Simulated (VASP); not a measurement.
# CaCu2Si2 (I4/mmm) in VASP: single point with r2SCAN

Aim: the single point of CaCu2Si2 with r2SCAN.

All numbers are computed with VASP 6.6.1; they aren't measurements. Logs are shortened: lines on timing, memory, paths and dates and some standing lists are left out, and cuts for length are marked.

**1. The cell of the first run**

The structure is tetragonal, space group I4/mmm (No. 139). Conventional cell: a = 4.000 Å, b = 4.000 Å, c = 9.900 Å, α = 90.00°, β = 90.00°, γ = 90.00°. Within 3.1 Å of Si (site symmetry 4mm) lie 1 Si at 2.30 Å and 4 Cu at 2.40 Å and 4 Ca at 3.05 Å. Within 4.0 Å of Ca (site symmetry 4/mmm) lie 10 Si at 3.05 to 3.80 Å and 8 Cu at 3.18 Å and 4 Ca at 4.00 Å. Within 3.2 Å of Cu (site symmetry -4m2) lie 4 Si at 2.40 Å and 4 Cu at 2.83 Å and 4 Ca at 3.18 Å.

**2. Single point, r2SCAN**

POSCAR

```
CaCu2Si2
1.0
    0.0000000000      3.9995530000      0.0000000000
    3.9995530000      0.0000000000      0.0000000000
    1.9997760000      1.9997760000     -4.9499410000
Si Ca Cu
2 1 2
Direct
    0.3840000000      0.3840000000      0.2320000000
    0.6160000000      0.6160000000      0.7680000000
    0.0000000000      0.0000000000      0.0000000000
    0.7500000000      0.2500000000      0.5000000000
    0.2500000000      0.7500000000      0.5000000000
```

INCAR.step1

```
ALGO = Normal
EDIFF = 1E-4
ENCUT = 520
GGA = PE
ISMEAR = -1
LASPH = T
LCHARG = F
LREAL = F
LWAVE = T
NBANDS = 28
NELM = 100
PREC = Accurate
SIGMA = 0.1
```

INCAR.step2

```
ALGO = Normal
EDIFF = 1E-6
ENCUT = 520
ISIF = 2
ISMEAR = -1
ISTART = 1
LASPH = T
LCHARG = T
LELF = T
LMIXTAU = T
LREAL = F
LVHAR = T
LWAVE = F
METAGGA = R2SCAN
NBANDS = 28
NELM = 100
PREC = Accurate
SIGMA = 0.1
```

KPOINTS

```
k-points
0
Gamma
  9 9 9
```

Potentials or basis: VASP PAW PBE potentials, release 64 (Si, Ca_sv, Cu).

Run with:

```console
> cat potpaw_PBE.64/Si/POTCAR potpaw_PBE.64/Ca_sv/POTCAR potpaw_PBE.64/Cu/POTCAR > POTCAR
> cp INCAR.step1 INCAR
> mpirun -np 1 vasp_std > vasp.out
> cp INCAR.step2 INCAR
> mpirun -np 1 vasp_std > vasp.out
```

OUTCAR:

```text
EDIFF = 1E-6
   ENCUT = 520
   ISIF = 2
   ISMEAR = -1
   ISTART = 1
   LASPH = T
   LREAL = F
   METAGGA = R2SCAN
   NELM = 100
   PREC = Accurate

 ion  position               nearest neighbor table
   1  0.384  0.384  0.232-   2 2.30   4 2.40   5 2.40   5 2.40   4 2.40   3 3.05   3 3.05   3 3.05
                             3 3.05
   2  0.616  0.616  0.768-   1 2.30   4 2.40   5 2.40   4 2.40   5 2.40   3 3.05   3 3.05   3 3.05
                             3 3.05
   3  0.000  0.000  0.000-   1 3.05   2 3.05   2 3.05   2 3.05   1 3.05   1 3.05   2 3.05   1 3.05

   4  0.750  0.250  0.500-   1 2.40   2 2.40   1 2.40   2 2.40
   5  0.250  0.750  0.500-   1 2.40   2 2.40   1 2.40   2 2.40

  LATTYP: Found a body centered tetragonal cell.
 ALAT       =     3.9995530000
 C/A-ratio  =     2.4752471089

  Lattice vectors:

 A1 = (  -1.9997760000,   1.9997770000,   4.9499410000)
 A2 = (   1.9997770000,  -1.9997760000,   4.9499410000)
 A3 = (   1.9997760000,   1.9997760000,  -4.9499410000)

Analysis of symmetry for initial positions (statically):
=====================================================================
 Subroutine PRICEL returns:
 Original cell was already a primitive cell.

 Routine SETGRP: Setting up the symmetry group for a
 body centered tetragonal supercell.

 Subroutine GETGRP returns: Found 16 space group operations
 (whereof 16 operations were pure point group operations)
 out of a pool of 16 trial point group operations.

The static configuration has the point symmetry D_4h.

Analysis of symmetry for dynamics (positions and initial velocities):
=====================================================================
 Subroutine PRICEL returns:
 Original cell was already a primitive cell.

 Routine SETGRP: Setting up the symmetry group for a
 body centered tetragonal supercell.

 Subroutine GETGRP returns: Found 16 space group operations
 (whereof 16 operations were pure point group operations)
 out of a pool of 16 trial point group operations.

The dynamic configuration has the point symmetry D_4h.

 Subroutine INISYM returns: Found 16 space group operations
 (whereof 16 operations are pure point group operations),
 and found     1 'primitive' translations

----------------------------------------------------------------------------------------

                                     Primitive cell

  volume of cell :      79.1814

  direct lattice vectors                    reciprocal lattice vectors
     0.000000000  3.999553000  0.000000000     0.000000000  0.250027941  0.101011280
     3.999553000  0.000000000  0.000000000     0.250027941  0.000000000  0.101011280
     1.999776000  1.999776000 -4.949941000     0.000000000  0.000000000 -0.202022610

  length of vectors
     3.999553000  3.999553000  5.700888001     0.269661361  0.269661361  0.202022610

  position of ions in fractional coordinates (direct lattice)
     0.384000000  0.384000000  0.232000000
     0.616000000  0.616000000  0.768000000
     0.000000000  0.000000000  0.000000000
     0.750000000  0.250000000  0.500000000
     0.250000000  0.750000000  0.500000000

  ion indices of the primitive-cell ions
   primitive index   ion index
                 1           1
                 2           2
                 3           3
                 4           4
                 5           5

----------------------------------------------------------------------------------------

 KPOINTS: k-points

Automatic generation of k-mesh.
 Grid dimensions read from file:
 generate k-points for:    9    9    9

 Generating k-lattice:

  Cartesian coordinates                     Fractional coordinates (reciprocal lattice)
     0.000000000  0.027780882  0.011223476     0.111111111  0.000000000  0.000000000
     0.027780882  0.000000000  0.011223476     0.000000000  0.111111111  0.000000000
     0.000000000  0.000000000 -0.022446957     0.000000000  0.000000000  0.111111111

  Length of vectors
     0.029962373  0.029962373  0.022446957

  Shift w.r.t. Gamma in fractional coordinates (k-lattice)
     0.000000000  0.000000000  0.000000000

 Subroutine IBZKPT returns following result:
 ===========================================

 Found     75 irreducible k-points:

 Following reciprocal coordinates:
            Coordinates               Weight
  0.000000  0.000000  0.000000      1.000000
  0.111111  0.000000  0.000000      8.000000
  0.222222  0.000000  0.000000      8.000000
  0.333333  0.000000  0.000000      8.000000
  0.444444  0.000000  0.000000      8.000000
  0.111111  0.111111  0.000000      8.000000
[... 16 lines left out ...]
 -0.333333  0.333333  0.000000      4.000000
  0.444444  0.444444  0.000000      8.000000
 [... further k-points ...]
   k-points           NKPTS =     75   k-points in BZ     NKDIM =     75   number of bands    NBANDS=     28
   number of dos      NEDOS =    301   number of ions     NIONS =      5
   total plane-waves  NPLWV =  37800
   dimension x,y,z NGX =    30 NGY =   30 NGZ =   42
   dimension x,y,z NGXF=    60 NGYF=   60 NGZF=   84
   ions per type =               2   1   2
   NGX,Y,Z   is equivalent  to a cutoff of  12.47, 12.47, 12.25 a.u.
   NGXF,Y,Z  is equivalent  to a cutoff of  24.94, 24.94, 24.50 a.u.
 SYSTEM =  unknown system
   PREC   = accura    normal or accurate (medium, high low for compatibility)
   ISTART =      1    job   : 0-new  1-cont  2-samecut
   ICHARG =      0    charge: 1-file 2-atom 10-const
   ISPIN  =      1    spin polarized calculation?
   LNONCOLLINEAR =      F non collinear calculations
   LSORBIT =      F    spin-orbit coupling
   LASPH  =      T    aspherical Exc in radial PAW
   ENCUT  =  520.0 eV  38.22 Ry    6.18 a.u.   7.44  7.44 10.60*2*pi/ulx,y,z
   NELM   =    100;   NELMIN=  2; NELMDL=  0     # of ELM steps
   EDIFF  = 0.1E-05   stopping-criterion for ELM
   LREAL  =      F    real-space projection
   EDIFFG = 0.1E-04   stopping-criterion for IOM
   NSW    =      0    number of steps for IOM
   IBRION =     -1    ionic relax: 0-MD 1-quasi-New 2-CG
   NFREE  =      0    steps in history (QN), initial steepest desc. (CG)
   ISIF   =      2    stress and relaxation
   ISYM   =      2    0-nonsym 1-usesym 2-fastsym
   POTIM  = 0.5000    time-step for ionic-motion
   TEBEG  =    0.0;   TEEND  =   0.0 temperature during run
   PSTRESS=    0.0 pullay stress
   NELECT =      40.0000    total number of electrons
   NUPDOWN=      -1.0000    fix difference up-down
   EMIN   =  10.00;   EMAX   =-10.00  energy-range for DOS
   EFERMI =   0.00;   METHOD = LEGACY
   ISMEAR =    -1;   SIGMA  =   0.10  broadening in eV -4-tet -1-fermi 0-gaus
   EFERMI_NEDOS =   21; number of points for ismear=-14 and -15
   IALGO  =     38    algorithm
   IMIX   =      4    mixing-type and parameters
     AMIX     =   0.40;   BMIX     =  1.00
     AMIX_MAG =   1.60;   BMIX_MAG =  1.00
  volume/ion in A,a.u.               =      15.84       106.87
  Fermi-wavevector in a.u.,A,eV,Ry     =   1.303829  2.463879 23.129484  1.699969
  Thomas-Fermi vector in A             =   2.434805
   LORBIT       =      0    0 simple, 1 ext, 2 COOP (PROOUT), +10 PAW based schemes
   METAGGA = R2SCAN    functional components
   LHFCALC =     F    Hartree Fock is set to
   AEXX    =    0.0000 exact exchange contribution
   IVDW    =     0    specifies the selected vdW correction
   LEPSILON=     F    determine dielectric tensor
   LRPA    =     F    only Hartree local field effects (RPA)
 non-spin polarized calculation
  energy-cutoff  :      520.00
  volume of cell :       79.18
 maximum number of plane-waves:      2166
 NGX is ok and might be reduce to    30
   NGX = 15   NGY = 15   NGZ = 21

 number of electron      40.0000025 magnetization

 Free energy of the ion-electron system (eV)
  ---------------------------------------------------
  ext. energy  EPLUGINS =         0.00000000
  ---------------------------------------------------
  free energy    TOTEN  =       -48.35929334 eV

  energy without entropy =      -48.30986901  energy(sigma->0) =      -48.33458117

 E-fermi :   6.7236     XC(G=0): -11.6728

 val. band max:        6.6795334547   @ k =   0.4444   0.2222   0.0000
 cond. band min:       6.7363269850   @ k =  -0.2222   0.1111  -0.0000
 fundamental gap:      0.0567935303
 Fermi energy:         6.7236408540

 k-point     1 :       0.0000    0.0000    0.0000
  band No.  band energies     occupation
      1     -35.1825      2.00000
      2     -15.3921      2.00000
      3     -15.3570      2.00000
      4     -15.3569      2.00000
      5      -4.6213      2.00000
      6      -0.1663      2.00000
[... 20 lines left out ...]
     27      12.3447      0.00000
     28      13.0139      0.00000

 k-point     2 :       0.1111    0.0000    0.0000
  band No.  band energies     occupation
      1     -35.1820      2.00000
      2     -15.3912      2.00000
      3     -15.3686      2.00000
      4     -15.3556      2.00000
      5      -4.4967      2.00000
      6      -0.3169      2.00000
[... 20 lines left out ...]
     27      12.4156      0.00000
     28      12.9010      0.00000

 k-point     3 :       0.2222    0.0000    0.0000
  band No.  band energies     occupation
      1     -35.1806      2.00000
      2     -15.3981      2.00000
      3     -15.3886      2.00000
      4     -15.3523      2.00000
      5      -4.1419      2.00000
      6      -0.6122      2.00000
[... 20 lines left out ...]
     27      12.4911      0.00000
     28      12.8927      0.00000

 k-point     4 :       0.3333    0.0000    0.0000
  band No.  band energies     occupation
      1     -35.1791      2.00000
      2     -15.4310      2.00000
      3     -15.3858      2.00000
      4     -15.3486      2.00000
      5      -3.6258      2.00000
      6      -0.9695      2.00000
[... 20 lines left out ...]
     27      12.6886      0.00000
     28      12.9866      0.00000

 k-point     5 :       0.4444    0.0000    0.0000
  band No.  band energies     occupation
      1     -35.1781      2.00000
      2     -15.4523      2.00000
      3     -15.3839      2.00000
      4     -15.3461      2.00000
      5      -3.1417      2.00000
      6      -1.3299      2.00000
[... 20 lines left out ...]
     27      12.8698      0.00000
     28      12.9335      0.00000

 k-point     6 :       0.1111    0.1111    0.0000
  band No.  band energies     occupation
      1     -35.1815      2.00000
      2     -15.3908      2.00000
      3     -15.3688      2.00000
      4     -15.3655      2.00000
      5      -4.3398      2.00000
      6      -0.5964      2.00000
[... 463 lines left out ...]
      5      -2.7371      2.00000
      6      -0.8132      2.00000
[... 20 lines left out ...]
     27      12.9183      0.00000
     28      13.3526      0.00000

 k-point    22 :      -0.4444    0.3333    0.0000
  band No.  band energies     occupation
      1     -35.1750      2.00000
      2     -15.4343      2.00000
      3     -15.4100      2.00000
      4     -15.3753      2.00000
      5      -2.8827      2.00000
      6      -0.4086      2.00000
[... 20 lines left out ...]
     27      12.8260      0.00000
     28      13.0264      0.00000

 k-point    23 :      -0.3333    0.3333    0.0000
  band No.  band energies     occupation
      1     -35.1759      2.00000
      2     -15.4186      2.00000
      3     -15.4112      2.00000
      4     -15.3771      2.00000
      5      -3.1759      2.00000
      6      -0.2216      2.00000
[... 20 lines left out ...]
     27      12.3872      0.00000
     28      12.8019      0.00000

 k-point    24 :       0.4444    0.4444    0.0000
  band No.  band energies     occupation
      1     -35.1740      2.00000
      2     -15.4294      2.00000
      3     -15.4280      2.00000
      4     -15.3734      2.00000
      5      -2.6721      2.00000
      6      -0.4083      2.00000
[... 20 lines left out ...]
     27      12.7426      0.00000
     28      12.9466      0.00000

 [... further k-points ...]
[... 5 lines left out ...]
  --------------------------------------------------------------------------------------
  -------------------------------------------------------------------------------------
  Total        0.7177678      0.7177678      0.8733314      0.0000000      0.0000001      0.0000001
  in kB       14.5235108     14.5235108     17.6712276      0.0000000      0.0000018      0.0000018
  external PRESSURE =      15.5727498 kB  Pullay stress =       0.0000000 kB

 VOLUME and BASIS-vectors are now :
 -----------------------------------------------------------------------------
  energy-cutoff  :      520.00
  volume of cell :       79.18
      direct lattice vectors                 reciprocal lattice vectors
     0.000000000  3.999553000  0.000000000     0.000000000  0.250027941  0.101011280
     3.999553000  0.000000000  0.000000000     0.250027941  0.000000000  0.101011280
     1.999776000  1.999776000 -4.949941000     0.000000000  0.000000000 -0.202022610

 POSITION                                       TOTAL-FORCE (eV/Angst)
 -----------------------------------------------------------------------------------
      1.99978      1.99978     -1.14839        -0.000000     -0.000000     -0.640218
      3.99955      3.99955     -3.80155         0.000000      0.000000      0.640218
      0.00000      0.00000      0.00000         0.000000      0.000000      0.000000
      1.99978      3.99955     -2.47497         0.000000      0.000000      0.000000
      3.99955      1.99978     -2.47497        -0.000000     -0.000000      0.000000
 -----------------------------------------------------------------------------------
    total drift:                                0.000000     -0.000000     -0.000000

  FREE ENERGIE OF THE ION-ELECTRON SYSTEM (eV)
  ---------------------------------------------------
  free  energy   TOTEN  =       -48.3592933359 eV

  energy  without entropy=      -48.3098690068  energy(sigma->0) =      -48.33458117
```

Run time: 8.2 min. Hardware: 1 thread of AMD EPYC 7R13 (Zen 3), shared host; peak memory 0.28 GiB.

Results:

| Quantity | Value |
| --- | --- |
| Free energy | -48.3593 eV |
| Pressure | 1.6 GPa |
| Largest force | 0.640 eV/Å |
| Band gap on the k mesh | zero (bands 20 and 21 overlap by 3.09 eV) |

Forces on the atoms (eV/Å):
```
Si   0.000  0.000 -0.640
Si   0.000  0.000  0.640
Ca   0.000  0.000  0.000
Cu   0.000  0.000  0.000
Cu   0.000  0.000  0.000
```

Caveat: the PAW data sets were made with another functional, which shifts forces and pressure a little.

The gap in the log of VASP goes by the Fermi energy; the results here count the filled bands.